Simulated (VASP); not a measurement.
# Dynamics of SnSe2 at finite temperature, part 2 of 2

Aim: follow SnSe2 in time and read averages from the run. The start is a cell from a database of measured crystal structures.

VASP 6.6.1; PBE; plane waves and PAW (Sn, Se).

So far. Step 2 (Relax the host): An edge changed by 14 % against the database cell. Without a dispersion term, weakly bound directions of a crystal swell by this much or more. Step 3 (Relax the host again, on a new basis): The start already met the threshold, so nothing moved.

## (5) Molecular dynamics, ensemble nve, n steps 200

Input file INCAR:

```
SYSTEM = SnSe2
PREC = Normal
ENCUT = 220
EDIFF = 1E-04
NELM = 120
ISMEAR = -1
SIGMA = 0.1723
LREAL = Auto
ALGO = VeryFast
GGA = PE
NBANDS = 124
LWAVE = .FALSE.
LCHARG = .FALSE.
NCORE = 4
LASPH = .TRUE.
IBRION = 0
NSW = 200
POTIM = 2
TEBEG = 2000
TEEND = 2000
ISYM = 0
ISIF = 2
NELMIN = 4
MAXMIX = 40
NBLOCK = 1
RANDOM_SEED = 406381 0 0
NWRITE = 1
MDALGO = 1
ANDERSEN_PROB = 0
```

Input file POSCAR:

```
SnSe2
   1.00000000000000
    -5.8127346489000002    3.3559839141999999    7.0037661405999998
     5.8127346489000002   -3.3559839141999999    7.0037661405999998
     5.8127346489000002   10.0679517426000000  -21.0112984217999994
  Sn              Se
    12    24
Direct
    -0.1046145221974990   -0.0498916726685926   -0.0333693837704694
     0.4987836486548115    0.5229780455310580    0.0325828549665748
     0.3868228450405815   -0.0918267732694324    0.1361277364166883
    -0.0354476931419621    0.4634499823462759    0.1391792632382845
     0.0592450711462153    0.0715031668065763    0.3479522635828233
     0.4264504577872540    0.4948743540668488    0.3226334064967417
     0.4287927873026237   -0.0347926008054983    0.4718280246747832
    -0.0332268505615813    0.5305170084493559    0.5028931440181097
     0.0495270600413638    0.0326683089477471    0.6802116425946533
     0.4949108679992283    0.5691143542974899    0.6716352220644947
     0.4694725386741894   -0.0184540025726531    0.8140035470557381
     0.0414221933807411    0.4916718484547558    0.8285360958885070
     0.7049421908594690    0.8681943468849496    0.2898502155190323
    -0.0259922383235298    0.1872022138812333    0.1532711214117955
    -0.0460129782588033    0.6714851844939627    0.2818885848201595
     0.5991519160948560    0.2539705755230177    0.4291454732613980
     0.4329550565573044    0.6977388082461855    0.4702483469250259
     0.0341505891597687    0.1187035078330091    0.4841690906744358
     0.0091390400709117    0.6969371298216172    0.6574405748946416
     0.5764673267123823    0.2468960506673389    0.6713976411567882
     0.4598368741764592    0.6981344604680512    0.7955570728203151
    -0.0280792156645580    0.2118965934286976    0.8213618346602022
    -0.1023010888803740    0.6111383213767069   -0.0850829062681884
     0.4609623239948789    0.1902718397916490   -0.0092897812203939
     0.2694260645694348    0.0665979712295209    0.0336714638057818
     0.8999739022907822    0.8125927324553406    0.1555949936864107
     1.0145622176612179    0.3483760636150549    0.3668215171017034
     0.4443114794607493    0.8255239664753887    0.3367411207957752
     0.4737615675581995    0.3569541557717589    0.5107956197492975
     0.8948398944913027    0.7035784878683302    0.4476267138139165
     0.9558011688765506    0.2688024126502774    0.6581472729892418
     0.3606852837445090    0.7753347667205791    0.6273922432002174
     0.5161749600894252    0.4210687137310271    0.8985555916262729
     0.9317012740544680    0.8020827656837873    0.8204917886987275
     0.9810272501494047    0.2984505776147992    0.0004709421621329
     0.4704222235353035    0.7303397207876572   -0.0225851980962654

 -0.16273856E-02 -0.36949534E-03 -0.46318327E-02
 -0.10043937E-01  0.70431323E-02 -0.21350370E-02
  0.30085023E-03 -0.22077088E-02 -0.23317243E-03
 -0.38190584E-02  0.39241005E-02 -0.27888639E-02
  0.19759266E-02  0.12068966E-02  0.13205886E-02
 -0.10713714E-02  0.18350053E-02  0.94401176E-03
  0.32101502E-02 -0.14549713E-02  0.15092083E-02
  0.46562752E-02  0.13268480E-02 -0.29040113E-02
  0.32445476E-02  0.46432469E-02 -0.40337991E-02
  0.59681818E-03 -0.13816373E-03 -0.24854139E-02
 -0.43476965E-02 -0.40844132E-03  0.21199572E-02
 -0.11643230E-02  0.45202530E-03 -0.16010335E-02
  0.80587789E-03 -0.39843987E-02 -0.27442523E-02
 -0.49693043E-02 -0.79984545E-02  0.68818394E-03
  0.82270823E-03 -0.55730019E-02 -0.10786517E-01
  0.61384210E-02 -0.34327015E-02 -0.80135702E-02
  0.31389864E-02  0.12993992E-02  0.97640370E-03
 -0.67422427E-02  0.49114757E-02 -0.74700027E-02
  0.30343530E-02 -0.54218289E-02 -0.48932587E-03
 -0.35549031E-03 -0.94458629E-03  0.31557232E-02
 -0.82139991E-05  0.15704264E-02  0.35399095E-02
  0.77323929E-03 -0.54214475E-02 -0.70176005E-02
  0.16960271E-02 -0.83613161E-02 -0.22711651E-02
  0.31477429E-02  0.12475973E-02 -0.52382993E-02
  0.82142744E-02 -0.70187912E-02  0.48714154E-02
 -0.10039998E-02  0.32853784E-02  0.79787992E-03
 -0.45417173E-02  0.47613594E-02  0.19052292E-02
 -0.26203426E-02 -0.79836686E-03  0.59232317E-02
  0.57651964E-02 -0.37717953E-02  0.34983454E-02
  0.99664455E-03 -0.33740037E-03  0.13211608E-02
 -0.54128202E-03 -0.37090559E-03 -0.10547194E-02
 -0.48487734E-02 -0.25519256E-02  0.37704325E-02
  0.11820475E-01 -0.13615572E-02  0.99264761E-03
  0.40148823E-02 -0.26511213E-02 -0.26670321E-02
 -0.20950964E-02 -0.30942786E-02  0.27197513E-02
 -0.47530466E-02  0.31586610E-02 -0.50128950E-02

           1
   2.00000000000000
  0.10000000E+01  0.00000000E+00  0.00000000E+00  0.00000000E+00
  0.89461404E+00  0.94897199E+00  0.96643558E+00
  0.50057749E+00  0.52113066E+00  0.32768235E-01
  0.38613171E+00  0.90788865E+00  0.13582469E+00
  0.96532340E+00  0.46265091E+00  0.13943540E+00
  0.59793250E-01  0.72381429E-01  0.34830204E+00
  0.42713203E+00  0.49500606E+00  0.32281464E+00
  0.42857473E+00  0.96603450E+00  0.47188738E+00
  0.96675388E+00  0.53150163E+00  0.50349135E+00
  0.50334685E-01  0.33621417E-01  0.68118252E+00
  0.49451483E+00  0.56889291E+00  0.67166597E+00
  0.46965352E+00  0.98066589E+00  0.81356871E+00
  0.41328290E-01  0.49121014E+00  0.82850329E+00
  0.70336311E+00  0.86741686E+00  0.28932591E+00
  0.97172268E+00  0.18482645E+00  0.15165200E+00
  0.95078630E+00  0.66932708E+00  0.28112904E+00
  0.59698488E+00  0.25389901E+00  0.42916206E+00
  0.43348166E+00  0.69888184E+00  0.47071195E+00
  0.34547518E-01  0.11662882E+00  0.48432089E+00
  0.74536034E-02  0.69684251E+00  0.65689380E+00
  0.57663644E+00  0.24711416E+00  0.67122633E+00
  0.46081025E+00  0.69887174E+00  0.79579034E+00
  0.96930335E+00  0.21028643E+00  0.82062062E+00
  0.89488317E+00  0.61000598E+00  0.91381725E+00
  0.46058615E+00  0.19052208E+00  0.99116686E+00
  0.26803018E+00  0.68367528E-01  0.33332327E-01
  0.90106679E+00  0.81293705E+00  0.15599811E+00
  0.16253014E-01  0.34818547E+00  0.36714023E+00
  0.44491931E+00  0.82557455E+00  0.33639678E+00
  0.47313716E+00  0.35837943E+00  0.51072958E+00
  0.89492799E+00  0.70397404E+00  0.44766217E+00
  0.95554006E+00  0.26845688E+00  0.65804545E+00
  0.36046322E+00  0.77424166E+00  0.62659496E+00
  0.51591098E+00  0.42405791E+00  0.89936951E+00
  0.93053051E+00  0.80234304E+00  0.82044216E+00
  0.98049356E+00  0.29783725E+00  0.99982972E+00
  0.47064768E+00  0.72886804E+00  0.97747656E+00
  0.00000000E+00  0.00000000E+00  0.00000000E+00
  0.00000000E+00  0.00000000E+00  0.00000000E+00
  0.00000000E+00  0.00000000E+00  0.00000000E+00
  0.00000000E+00  0.00000000E+00  0.00000000E+00
  0.00000000E+00  0.00000000E+00  0.00000000E+00
  0.00000000E+00  0.00000000E+00  0.00000000E+00
  0.00000000E+00  0.00000000E+00  0.00000000E+00
  0.00000000E+00  0.00000000E+00  0.00000000E+00
  0.00000000E+00  0.00000000E+00  0.00000000E+00
  0.00000000E+00  0.00000000E+00  0.00000000E+00
  0.00000000E+00  0.00000000E+00  0.00000000E+00
  0.00000000E+00  0.00000000E+00  0.00000000E+00
  0.00000000E+00  0.00000000E+00  0.00000000E+00
  0.00000000E+00  0.00000000E+00  0.00000000E+00
  0.00000000E+00  0.00000000E+00  0.00000000E+00
  0.00000000E+00  0.00000000E+00  0.00000000E+00
  0.00000000E+00  0.00000000E+00  0.00000000E+00
  0.00000000E+00  0.00000000E+00  0.00000000E+00
  0.00000000E+00  0.00000000E+00  0.00000000E+00
  0.00000000E+00  0.00000000E+00  0.00000000E+00
  0.00000000E+00  0.00000000E+00  0.00000000E+00
  0.00000000E+00  0.00000000E+00  0.00000000E+00
  0.00000000E+00  0.00000000E+00  0.00000000E+00
  0.00000000E+00  0.00000000E+00  0.00000000E+00
  0.00000000E+00  0.00000000E+00  0.00000000E+00
  0.00000000E+00  0.00000000E+00  0.00000000E+00
  0.00000000E+00  0.00000000E+00  0.00000000E+00
  0.00000000E+00  0.00000000E+00  0.00000000E+00
  0.00000000E+00  0.00000000E+00  0.00000000E+00
  0.00000000E+00  0.00000000E+00  0.00000000E+00
  0.00000000E+00  0.00000000E+00  0.00000000E+00
  0.00000000E+00  0.00000000E+00  0.00000000E+00
  0.00000000E+00  0.00000000E+00  0.00000000E+00
  0.00000000E+00  0.00000000E+00  0.00000000E+00
  0.00000000E+00  0.00000000E+00  0.00000000E+00
  0.00000000E+00  0.00000000E+00  0.00000000E+00
  0.00000000E+00  0.00000000E+00  0.00000000E+00
  0.00000000E+00  0.00000000E+00  0.00000000E+00
  0.00000000E+00  0.00000000E+00  0.00000000E+00
  0.00000000E+00  0.00000000E+00  0.00000000E+00
  0.00000000E+00  0.00000000E+00  0.00000000E+00
  0.00000000E+00  0.00000000E+00  0.00000000E+00
  0.00000000E+00  0.00000000E+00  0.00000000E+00
  0.00000000E+00  0.00000000E+00  0.00000000E+00
  0.00000000E+00  0.00000000E+00  0.00000000E+00
  0.00000000E+00  0.00000000E+00  0.00000000E+00
  0.00000000E+00  0.00000000E+00  0.00000000E+00
  0.00000000E+00  0.00000000E+00  0.00000000E+00
  0.00000000E+00  0.00000000E+00  0.00000000E+00
  0.00000000E+00  0.00000000E+00  0.00000000E+00
  0.00000000E+00  0.00000000E+00  0.00000000E+00
  0.00000000E+00  0.00000000E+00  0.00000000E+00
  0.00000000E+00  0.00000000E+00  0.00000000E+00
  0.00000000E+00  0.00000000E+00  0.00000000E+00
  0.00000000E+00  0.00000000E+00  0.00000000E+00
  0.00000000E+00  0.00000000E+00  0.00000000E+00
  0.00000000E+00  0.00000000E+00  0.00000000E+00
  0.00000000E+00  0.00000000E+00  0.00000000E+00
  0.00000000E+00  0.00000000E+00  0.00000000E+00
  0.00000000E+00  0.00000000E+00  0.00000000E+00
  0.00000000E+00  0.00000000E+00  0.00000000E+00
  0.00000000E+00  0.00000000E+00  0.00000000E+00
  0.00000000E+00  0.00000000E+00  0.00000000E+00
  0.00000000E+00  0.00000000E+00  0.00000000E+00
  0.00000000E+00  0.00000000E+00  0.00000000E+00
  0.00000000E+00  0.00000000E+00  0.00000000E+00
  0.00000000E+00  0.00000000E+00  0.00000000E+00
  0.00000000E+00  0.00000000E+00  0.00000000E+00
  0.00000000E+00  0.00000000E+00  0.00000000E+00
  0.00000000E+00  0.00000000E+00  0.00000000E+00
  0.00000000E+00  0.00000000E+00  0.00000000E+00
  0.00000000E+00  0.00000000E+00  0.00000000E+00
```

Input file KPOINTS:

```
Automatic mesh
0
Gamma
1 1 1
0 0 0
```

Potentials, in the order of the species: Sn and Se (PBE family, release 64).

Started as:

```
> mpirun -np 4 vasp_gam
```

Elapsed: 13 min, on 4 MPI ranks of AMD EPYC 9R45, shared host; peak memory 0.68 GiB.

Rows from the run:

| time (fs) | T (K) | potential (meV/atom) | conserved (meV/atom) |
| --- | --- | --- | --- |
| 2.0 | 1678 | 0.0 | 0.00 |
| 28.0 | 1294 | 48.1 | -0.04 |
| 56.0 | 1398 | 35.1 | -0.08 |
| 82.0 | 1604 | 9.1 | -0.13 |
| 108.0 | 1481 | 24.6 | -0.14 |
| 134.0 | 1573 | 13.0 | -0.22 |
| 162.0 | 1663 | 1.6 | -0.27 |
| 188.0 | 1662 | 1.6 | -0.35 |
| 214.0 | 1592 | 10.5 | -0.37 |
| 240.0 | 1718 | -5.5 | -0.45 |
| 268.0 | 1505 | 21.3 | -0.44 |
| 294.0 | 1467 | 26.0 | -0.52 |
| 320.0 | 1247 | 53.6 | -0.54 |
| 346.0 | 1164 | 64.0 | -0.63 |
| 374.0 | 1148 | 65.8 | -0.71 |
| 400.0 | 1147 | 66.0 | -0.72 |

Mean square displacement at the end: Sn 1.2 Å², Se 1.9 Å².

Positions (Å) and forces (eV/Å) at 400.0 fs:

```xyz
36
Lattice="-5.813 3.356 7.004 5.813 -3.356 7.004 5.813 10.068 -21.011" Properties=species:S:1:pos:R:3:forces:R:3 pbc="T T T"
Sn    5.722    9.596   -8.000    0.665    0.294    0.019
Sn    6.095    9.751  -14.664   -0.961    1.518    0.434
Sn   -1.321    2.980   -0.481   -0.100    0.721    1.298
Sn    3.745    0.473   -0.349   -0.068   -0.978    0.513
Sn    2.143    3.374   -7.005   -0.345    0.187    0.579
Sn    1.808    3.662   -0.631    0.209    0.614    1.388
Sn   -0.377    6.228   -5.190    0.081   -0.915   -0.464
Sn    5.421    3.151   -6.487    0.918    0.854   -0.489
Sn   -1.011    9.322   -7.424   -0.327   -0.060   -0.249
Sn    4.070    6.377   -6.690   -0.004   -1.682   -0.814
Sn    1.858    9.738  -12.684   -0.186    0.428   -0.314
Sn    2.864    9.101   -6.972   -1.027    0.802    0.151
Se    2.968    2.084    4.993    0.244   -0.796    0.201
Se    1.548    1.534   -2.424   -0.504    1.043   -0.234
Se   -0.510    4.092    4.445    1.189   -0.140    0.127
Se    0.389    4.812   -2.817    0.247    0.379   -0.111
Se    4.357    2.874   -1.449    0.777    0.616   -0.666
Se    2.440    5.462   -9.754    0.205   -0.663    0.083
Se    8.110    5.091   -9.526   -0.563   -0.207    0.952
Se    1.753    7.555   -9.308   -0.141    0.689    0.345
Se    6.575    6.716   -8.385   -0.236    0.095    0.587
Se    7.068    7.528  -15.570    0.597   -1.371   -0.398
Se    4.184   -1.205    4.226   -0.497   -0.583   -1.421
Se    1.927   -0.581   10.988    0.529   -1.660   -0.548
Se    5.515    9.291  -17.858    2.416    2.572    0.193
Se    0.149    1.879    8.299   -0.492    0.699   -0.010
Se   -1.883    4.994    1.888   -0.821   -0.041    0.089
Se    2.842    2.271    1.731   -0.300    0.377    0.015
Se    2.666    5.844   -3.057   -0.802   -0.610    0.023
Se    2.415    5.801    1.089   -0.285    0.179   -0.046
Se    0.460    8.696   -5.231    0.176    0.470   -0.071
Se    5.341    5.122   -4.362    0.258   -0.406   -0.748
Se    4.470    9.861  -12.133    0.361   -0.043   -0.326
Se    4.069    7.745   -4.231   -1.300   -0.770   -0.527
Se   -4.060    2.709    8.291   -0.618   -0.912   -0.127
Se    2.228   -1.116    7.904    0.700   -0.705    0.576
```

This step gave:

```yaml
electronic_cycles: 822
mean_temperature_over_the_second_half: 1388 K
mean_potential_energy_over_the_second_half: -3.616 eV/atom
drift_of_conserved_energy: -1.838 meV/atom/ps
```

Second half of the stage. The pair distribution g(r) by r; read off at these points:

| r (Å) | Se-Se | Se-Sn | Sn-Sn |
| --- | --- | --- | --- |
| 0.04 | 0 | 0 | 0 |
| 0.30 | 0 | 0 | 0 |
| 0.64 | 0 | 0 | 0 |
| 0.90 | 0 | 0 | 0 |
| 1.16 | 0 | 0 | 0 |
| 1.41 | 0 | 0 | 0 |
| 1.76 | 0 | 0 | 0 |
| 2.01 | 0.051 | 0 | 0 |
| 2.27 | 0.603 | 0.02 | 0 |
| 2.61 | 0.864 | 1.76 | 0 |
| 2.87 | 0.44 | 2.80 | 0 |
| 3.13 | 0.953 | 1.30 | 1.02 |
| 3.39 | 1.40 | 1.14 | 2.17 |
| 3.47 | 1.45 | 0.946 | 1.03 |
| 3.73 | 1.05 | 0.678 | 2.71 |
| 3.90 | 1.87 | 0.668 | 1.72 |
| 3.99 | 1.31 | 0.626 | 1.85 |
| 4.24 | 1.28 | 0.65 | 1.06 |
| 4.50 | 1.31 | 1.01 | 0.737 |
| 4.59 | 1.21 | 0.724 | 1.58 |
| 4.84 | 0.764 | 1.39 | 0.3 |
| 4.93 | 0.96 | 1.14 | 0.171 |
| 5.10 | 0.841 | 0.984 | 0.127 |
| 5.36 | 0.65 | 1.16 | 0.116 |
| 5.70 | 0.772 | 1.28 | 0.23 |
| 5.96 | 0.99 | 1.12 | 0.374 |

Beyond half the shortest lattice vector, 4.9 Å, g(r) counts periodic images.

From every step, with the plain mean of all displacements taken off; figures from the saved frames alone differ a little. Table of mean square displacement by time:

| time (fs) | Sn (Å²) | Se (Å²) |
| --- | --- | --- |
| 10 | 0.003 | 0.0051 |
| 20 | 0.0113 | 0.0191 |
| 30 | 0.0243 | 0.0395 |
| 40 | 0.0415 | 0.0645 |
| 50 | 0.0625 | 0.0938 |
| 60 | 0.087 | 0.128 |
| 70 | 0.115 | 0.167 |
| 80 | 0.146 | 0.213 |
| 90 | 0.179 | 0.266 |
| 100 | 0.213 | 0.325 |
| 110 | 0.244 | 0.388 |
| 120 | 0.272 | 0.455 |
| 130 | 0.294 | 0.525 |
| 140 | 0.315 | 0.597 |
| 150 | 0.334 | 0.671 |
| 160 | 0.353 | 0.745 |
| 170 | 0.375 | 0.818 |
| 180 | 0.400 | 0.888 |
| 190 | 0.427 | 0.953 |
| 200 | 0.457 | 1.01 |
| 210 | 0.489 | 1.07 |
| 220 | 0.521 | 1.13 |
| 230 | 0.555 | 1.18 |
| 240 | 0.590 | 1.24 |
| 250 | 0.626 | 1.29 |
| 260 | 0.664 | 1.34 |
| 270 | 0.704 | 1.38 |
| 280 | 0.744 | 1.43 |
| 290 | 0.786 | 1.47 |
| 300 | 0.830 | 1.51 |
| 310 | 0.876 | 1.55 |
| 320 | 0.923 | 1.59 |
| 330 | 0.970 | 1.63 |
| 340 | 1.02 | 1.67 |
| 350 | 1.06 | 1.71 |
| 360 | 1.11 | 1.75 |
| 370 | 1.15 | 1.79 |
| 380 | 1.19 | 1.83 |
| 390 | 1.23 | 1.87 |

## (6) Results

```yaml
stage_1_langevin_2000_to_2000_k: mean temperature over the second half 1712 K
stage_2_nve_from_1678_k: mean temperature over the second half 1388 K
```

In words: Over the second half of the last stage the temperature averages 1388 K (no thermostat; its first frame stands at 1678 K). The stage lasts 398 fs, and over its second half the mean square displacements average 0.84 Å² for Sn and 1.5 Å² for Se. The crystal is layered and no dispersion term is used, so the spacing and binding between its layers, and what hangs on them, are unreliable. In the last stage the displacement of Se keeps growing, which in so short a run need not be diffusion: turning groups and slow vibrations look alike. The run is short and the cell small, so averages carry sampling noise and a crystal can overheat past its melting point. The potential energy still drifts in the second half, so the averages are not those of equilibrium. Pair distances beyond half the cell's width count periodic images.

[Lines on the potential files, build, host, timing and source positions are cut from VASP's logs without a mark.]

[Logs are printed without paths, hosts, clocks, repeated set-up lines and the standing remarks that a program may print on its own settings, such as how far it seeks lower states.]

[Hosts, paths, dates, database ids (printed as entryN), source tags and the programs' standing remarks are cut or masked in the printed files.]

[Runs that stopped without an error message from VASP are left out.]
